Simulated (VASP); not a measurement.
# Rb2LiGaF6 (Fm-3m) in VASP: single point with PBEsol

Aim: the single point of Rb2LiGaF6 with PBEsol.

Everything below comes from runs of VASP 6.6.1. Logs are shortened: lines on timing, memory, paths and dates and some standing lists are left out, and cuts for length are marked.

## 1. The cell of the first run

Symmetry: Fm-3m, No. 225, cubic system. Conventional cell: a = 8.330 Å, b = 8.330 Å, c = 8.330 Å, α = 90.00°, β = 90.00°, γ = 90.00°. Within 3.9 Å of Rb (site symmetry -43m) lie 12 F at 2.95 Å and 4 Li at 3.61 Å and 4 Ga at 3.61 Å. Li (site symmetry m-3m) has 6 F at 2.22 Å within 2.9 Å. Within 2.6 Å of Ga (site symmetry m-3m) lie 6 F at 1.95 Å. F (site symmetry 4mm) has 1 Ga at 1.95 Å and 1 Li at 2.22 Å within 2.6 Å.

## 2. Single point, PBEsol

INCAR

```
PREC = Accurate
ENCUT = 520
EDIFF = 1E-7
ISMEAR = 0
SIGMA = 0.01
LREAL = F
LASPH = T
NELM = 80
ALGO = Normal
ISIF = 2
LWAVE = F
LCHARG = T
GGA = PS
LELF = T
LVHAR = T
NBANDS = 49
```

KPOINTS

```
regular mesh
0
Gamma
  3 3 3
```

POSCAR

```
Rb2LiGaF6
1.0
    0.0000000000      4.1650190000      4.1650190000
    4.1650190000      0.0000000000      4.1650190000
    4.1650190000      4.1650190000      0.0000000000
Rb Li Ga F
2 1 1 6
Direct
    0.2500000000      0.2500000000      0.2500000000
    0.7500000000      0.7500000000      0.7500000000
    0.5000000000      0.5000000000      0.5000000000
    0.0000000000      0.0000000000      0.0000000000
    0.2337950000      0.2337950000      0.7662050000
    0.2337950000      0.7662050000      0.7662050000
    0.7662050000      0.7662050000      0.2337950000
    0.2337950000      0.7662050000      0.2337950000
    0.7662050000      0.2337950000      0.7662050000
    0.7662050000      0.2337950000      0.2337950000
```

Potentials or basis: VASP PAW PBE potentials, release 64 (Rb_sv, Li_sv, Ga_d, F).

Run with:

```console
> cat potpaw_PBE.64/Rb_sv/POTCAR potpaw_PBE.64/Li_sv/POTCAR potpaw_PBE.64/Ga_d/POTCAR potpaw_PBE.64/F/POTCAR > POTCAR
> mpirun -np 1 vasp_std > vasp.out
```

OUTCAR:

```text
PREC = Accurate
   ENCUT = 520
   EDIFF = 1E-7
   ISMEAR = 0
   LREAL = F
   LASPH = T
   NELM = 80
   ISIF = 2
   GGA = PS

 ion  position               nearest neighbor table
   1  0.250  0.250  0.250-   7 2.95   7 2.95   5 2.95   5 2.95   9 2.95   8 2.95  10 2.95   6 2.95
                             9 2.95   6 2.95   8 2.95  10 2.95   4 3.61   4 3.61   4 3.61   3 3.61
   2  0.750  0.750  0.750-   7 2.95   7 2.95   5 2.95   5 2.95   8 2.95  10 2.95   9 2.95   9 2.95
                            10 2.95   6 2.95   6 2.95   8 2.95   3 3.61   3 3.61   4 3.61   3 3.61
   3  0.500  0.500  0.500-   5 2.22   6 2.22   7 2.22   8 2.22   9 2.22  10 2.22   1 3.61   1 3.61
                             1 3.61   2 3.61   2 3.61   2 3.61   2 3.61   1 3.61
   4  0.000  0.000  0.000-   5 1.95   6 1.95   7 1.95   8 1.95   9 1.95  10 1.95   2 3.61   2 3.61
                             2 3.61   1 3.61   1 3.61   1 3.61   2 3.61   1 3.61
   5  0.234  0.234  0.766-   4 1.95   3 2.22   1 2.95   2 2.95   2 2.95   1 2.95
   6  0.234  0.766  0.766-   4 1.95   3 2.22   2 2.95   2 2.95   1 2.95   1 2.95
   7  0.766  0.766  0.234-   4 1.95   3 2.22   2 2.95   2 2.95   1 2.95   1 2.95
   8  0.234  0.766  0.234-   4 1.95   3 2.22   1 2.95   2 2.95   2 2.95   1 2.95
   9  0.766  0.234  0.766-   4 1.95   3 2.22   2 2.95   2 2.95   1 2.95   1 2.95
  10  0.766  0.234  0.234-   4 1.95   3 2.22   1 2.95   2 2.95   2 2.95   1 2.95

  LATTYP: Found a face centered cubic cell.
 ALAT       =     8.3300380000

  Lattice vectors:

 A1 = (   0.0000000000,   4.1650190000,   4.1650190000)
 A2 = (   4.1650190000,   0.0000000000,   4.1650190000)
 A3 = (   4.1650190000,   4.1650190000,   0.0000000000)

Analysis of symmetry for initial positions (statically):
=====================================================================
 Subroutine PRICEL returns:
 Original cell was already a primitive cell.

 Routine SETGRP: Setting up the symmetry group for a
 face centered cubic supercell.

 Subroutine GETGRP returns: Found 48 space group operations
 (whereof 48 operations were pure point group operations)
 out of a pool of 48 trial point group operations.

The static configuration has the point symmetry O_h .

Analysis of symmetry for dynamics (positions and initial velocities):
=====================================================================
 Subroutine PRICEL returns:
 Original cell was already a primitive cell.

 Routine SETGRP: Setting up the symmetry group for a
 face centered cubic supercell.

 Subroutine GETGRP returns: Found 48 space group operations
 (whereof 48 operations were pure point group operations)
 out of a pool of 48 trial point group operations.

The dynamic configuration has the point symmetry O_h .

 Subroutine INISYM returns: Found 48 space group operations
 (whereof 48 operations are pure point group operations),
 and found     1 'primitive' translations

----------------------------------------------------------------------------------------

                                     Primitive cell

  volume of cell :     144.5044

  direct lattice vectors                    reciprocal lattice vectors
     0.000000000  4.165019000  4.165019000    -0.120047472  0.120047472  0.120047472
     4.165019000  0.000000000  4.165019000     0.120047472 -0.120047472  0.120047472
     4.165019000  4.165019000  0.000000000     0.120047472  0.120047472 -0.120047472

  length of vectors
     5.890226357  5.890226357  5.890226357     0.207928320  0.207928320  0.207928320

  position of ions in fractional coordinates (direct lattice)
     0.250000000  0.250000000  0.250000000
     0.750000000  0.750000000  0.750000000
     0.500000000  0.500000000  0.500000000
     0.000000000  0.000000000  0.000000000
     0.233795000  0.233795000  0.766205000
     0.233795000  0.766205000  0.766205000
     0.766205000  0.766205000  0.233795000
     0.233795000  0.766205000  0.233795000
     0.766205000  0.233795000  0.766205000
     0.766205000  0.233795000  0.233795000

  ion indices of the primitive-cell ions
   primitive index   ion index
                 1           1
                 2           2
                 3           3
                 4           4
                 5           5
                 6           6
                 7           7
                 8           8
                 9           9
                10          10

----------------------------------------------------------------------------------------

 KPOINTS: regular mesh

Automatic generation of k-mesh.
 Grid dimensions read from file:
 generate k-points for:    3    3    3

 Generating k-lattice:

  Cartesian coordinates                     Fractional coordinates (reciprocal lattice)
    -0.040015824  0.040015824  0.040015824     0.333333333  0.000000000  0.000000000
     0.040015824 -0.040015824  0.040015824     0.000000000  0.333333333  0.000000000
     0.040015824  0.040015824 -0.040015824     0.000000000  0.000000000  0.333333333

  Length of vectors
     0.069309440  0.069309440  0.069309440

  Shift w.r.t. Gamma in fractional coordinates (k-lattice)
     0.000000000  0.000000000  0.000000000

 Subroutine IBZKPT returns following result:
 ===========================================

 Found      4 irreducible k-points:

 Following reciprocal coordinates:
            Coordinates               Weight
  0.000000  0.000000  0.000000      1.000000
  0.333333  0.000000  0.000000      8.000000
  0.333333  0.333333  0.000000      6.000000
 -0.333333  0.333333  0.000000     12.000000
   k-points           NKPTS =      4   k-points in BZ     NKDIM =      4   number of bands    NBANDS=     49
   number of dos      NEDOS =    301   number of ions     NIONS =     10
   total plane-waves  NPLWV = 110592
   dimension x,y,z NGX =    48 NGY =   48 NGZ =   48
   dimension x,y,z NGXF=    96 NGYF=   96 NGZF=   96
   ions per type =               2   1   1   6
   NGX,Y,Z   is equivalent  to a cutoff of  13.55, 13.55, 13.55 a.u.
   NGXF,Y,Z  is equivalent  to a cutoff of  27.10, 27.10, 27.10 a.u.
 SYSTEM =  unknown system
   PREC   = accura    normal or accurate (medium, high low for compatibility)
   ISTART =      0    job   : 0-new  1-cont  2-samecut
   ICHARG =      2    charge: 1-file 2-atom 10-const
   ISPIN  =      1    spin polarized calculation?
   LNONCOLLINEAR =      F non collinear calculations
   LSORBIT =      F    spin-orbit coupling
   LASPH  =      T    aspherical Exc in radial PAW
   ENCUT  =  520.0 eV  38.22 Ry    6.18 a.u.  10.95 10.95 10.95*2*pi/ulx,y,z
   NELM   =     80;   NELMIN=  2; NELMDL= -5     # of ELM steps
   EDIFF  = 0.1E-06   stopping-criterion for ELM
   LREAL  =      F    real-space projection
   EDIFFG = 0.1E-05   stopping-criterion for IOM
   NSW    =      0    number of steps for IOM
   IBRION =     -1    ionic relax: 0-MD 1-quasi-New 2-CG
   NFREE  =      0    steps in history (QN), initial steepest desc. (CG)
   ISIF   =      2    stress and relaxation
   ISYM   =      2    0-nonsym 1-usesym 2-fastsym
   POTIM  = 0.5000    time-step for ionic-motion
   TEBEG  =    0.0;   TEEND  =   0.0 temperature during run
   PSTRESS=    0.0 pullay stress
   NELECT =      76.0000    total number of electrons
   NUPDOWN=      -1.0000    fix difference up-down
   EMIN   =  10.00;   EMAX   =-10.00  energy-range for DOS
   EFERMI =   0.00;   METHOD = LEGACY
   ISMEAR =     0;   SIGMA  =   0.01  broadening in eV -4-tet -1-fermi 0-gaus
   EFERMI_NEDOS =   21; number of points for ismear=-14 and -15
   IALGO  =     38    algorithm
   IMIX   =      4    mixing-type and parameters
     AMIX     =   0.40;   BMIX     =  1.00
     AMIX_MAG =   1.60;   BMIX_MAG =  1.00
  volume/ion in A,a.u.               =      14.45        97.52
  Fermi-wavevector in a.u.,A,eV,Ry     =   1.321455  2.497188 23.759082  1.746243
  Thomas-Fermi vector in A             =   2.451208
   LORBIT       =      0    0 simple, 1 ext, 2 COOP (PROOUT), +10 PAW based schemes
   GGA     = PS    functional components
   LHFCALC =     F    Hartree Fock is set to
   AEXX    =    0.0000 exact exchange contribution
   IVDW    =     0    specifies the selected vdW correction
   LEPSILON=     F    determine dielectric tensor
   LRPA    =     F    only Hartree local field effects (RPA)
 non-spin polarized calculation
 Gauss-broadening in eV      SIGMA  =   0.01
  energy-cutoff  :      520.00
  volume of cell :      144.50
 maximum number of plane-waves:      3924
 NGX is ok and might be reduce to    48
   NGX = 21   NGY = 21   NGZ = 21

 number of electron      75.9999964 magnetization

 Free energy of the ion-electron system (eV)
  ---------------------------------------------------
  ext. energy  EPLUGINS =         0.00000000
  ---------------------------------------------------
  free energy    TOTEN  =       -47.43016362 eV

  energy without entropy =      -47.43016362  energy(sigma->0) =      -47.43016362

 E-fermi :  -1.9717     XC(G=0):  -9.6086

 val. band max:       -2.0808423317   @ k =   0.0000   0.0000   0.0000
 cond. band min:       3.7700929385   @ k =   0.0000   0.0000   0.0000
 fundamental gap:      5.8509352702
 Fermi energy:        -1.9716680708

 k-point     1 :       0.0000    0.0000    0.0000
  band No.  band energies     occupation
      1     -43.4981      2.00000
      2     -24.1509      2.00000
      3     -24.0040      2.00000
      4     -22.0075      2.00000
      5     -21.5861      2.00000
      6     -21.5861      2.00000
[... 41 lines left out ...]
     48      10.4644      0.00000
     49      12.1239      0.00000

 k-point     2 :       0.3333    0.0000    0.0000
  band No.  band energies     occupation
      1     -43.4982      2.00000
      2     -24.0976      2.00000
      3     -24.0243      2.00000
      4     -22.0282      2.00000
      5     -21.6311      2.00000
      6     -21.5629      2.00000
[... 41 lines left out ...]
     48      10.5246      0.00000
     49      10.7956      0.00000

 k-point     3 :       0.3333    0.3333    0.0000
  band No.  band energies     occupation
      1     -43.4982      2.00000
      2     -24.0902      2.00000
      3     -24.0194      2.00000
      4     -22.0359      2.00000
      5     -21.5956      2.00000
      6     -21.5956      2.00000
[... 41 lines left out ...]
     48      10.3352      0.00000
     49      10.8801      0.00000

 k-point     4 :      -0.3333    0.3333    0.0000
  band No.  band energies     occupation
      1     -43.4982      2.00000
      2     -24.0497      2.00000
      3     -24.0485      2.00000
      4     -22.0420      2.00000
      5     -21.6396      2.00000
      6     -21.5746      2.00000
[... 41 lines left out ...]
     48      10.5449      0.00000
     49      10.8204      0.00000

------------------------ aborting loop because EDIFF is reached ----------------------------------------

  FORCE on cell =-STRESS in cart. coord.  units (eV):
  Direction    XX          YY          ZZ          XY          YZ          ZX
  --------------------------------------------------------------------------------------
  -------------------------------------------------------------------------------------
  Total       -3.0148397     -3.0148397     -3.0148397      0.0000000      0.0000000     -0.0000000
  in kB      -33.4267269    -33.4267269    -33.4267269      0.0000000      0.0000000     -0.0000000
  external PRESSURE =     -33.4267269 kB  Pullay stress =       0.0000000 kB

 VOLUME and BASIS-vectors are now :
 -----------------------------------------------------------------------------
  energy-cutoff  :      520.00
  volume of cell :      144.50
      direct lattice vectors                 reciprocal lattice vectors
     0.000000000  4.165019000  4.165019000    -0.120047472  0.120047472  0.120047472
     4.165019000  0.000000000  4.165019000     0.120047472 -0.120047472  0.120047472
     4.165019000  4.165019000  0.000000000     0.120047472  0.120047472 -0.120047472

 POSITION                                       TOTAL-FORCE (eV/Angst)
 -----------------------------------------------------------------------------------
      2.08251      2.08251      2.08251        -0.000000      0.000000      0.000000
      6.24753      6.24753      6.24753        -0.000000      0.000000     -0.000000
      4.16502      4.16502      4.16502        -0.000000      0.000000      0.000000
      0.00000      0.00000      0.00000        -0.000000      0.000000      0.000000
      4.16502      4.16502      1.94752        -0.000000      0.000000     -0.208308
      6.38252      4.16502      4.16502         0.208308      0.000000      0.000000
      4.16502      4.16502      6.38252        -0.000000      0.000000      0.208308
      4.16502      1.94752      4.16502        -0.000000     -0.208308      0.000000
      4.16502      6.38252      4.16502        -0.000000      0.208308      0.000000
      1.94752      4.16502      4.16502        -0.208308      0.000000      0.000000
 -----------------------------------------------------------------------------------
    total drift:                                0.000000      0.000000      0.000000

  FREE ENERGIE OF THE ION-ELECTRON SYSTEM (eV)
  ---------------------------------------------------
  free  energy   TOTEN  =       -47.4301636237 eV

  energy  without entropy=      -47.4301636237  energy(sigma->0) =      -47.43016362
```

Run time: 1.8 min. Hardware: 1 thread of Intel Xeon 8259CL, shared host; peak memory 0.33 GiB.

Results:

| Item | Value |
| --- | --- |
| Free energy | -47.4302 eV |
| Largest force | 0.208 eV/Å |
| Band gap on the k mesh | 5.85 eV |

Forces in eV/Å, atoms in the order of the input:
```
Rb   0.000  0.000  0.000
Rb   0.000  0.000  0.000
Li   0.000  0.000  0.000
Ga   0.000  0.000  0.000
F    0.000  0.000 -0.208
F    0.208  0.000  0.000
F    0.000  0.000  0.208
F    0.000 -0.208  0.000
F    0.000  0.208  0.000
F   -0.208  0.000  0.000
```

Caveat: the k points lie up to 0.44 Å⁻¹ apart; the cutoff is under 1.25 times the usual one of these potentials, so pressure, stress and relaxed cells hold a basis-set (Pulay) error; the PAW data sets were made with another functional, which shifts forces and pressure a little.
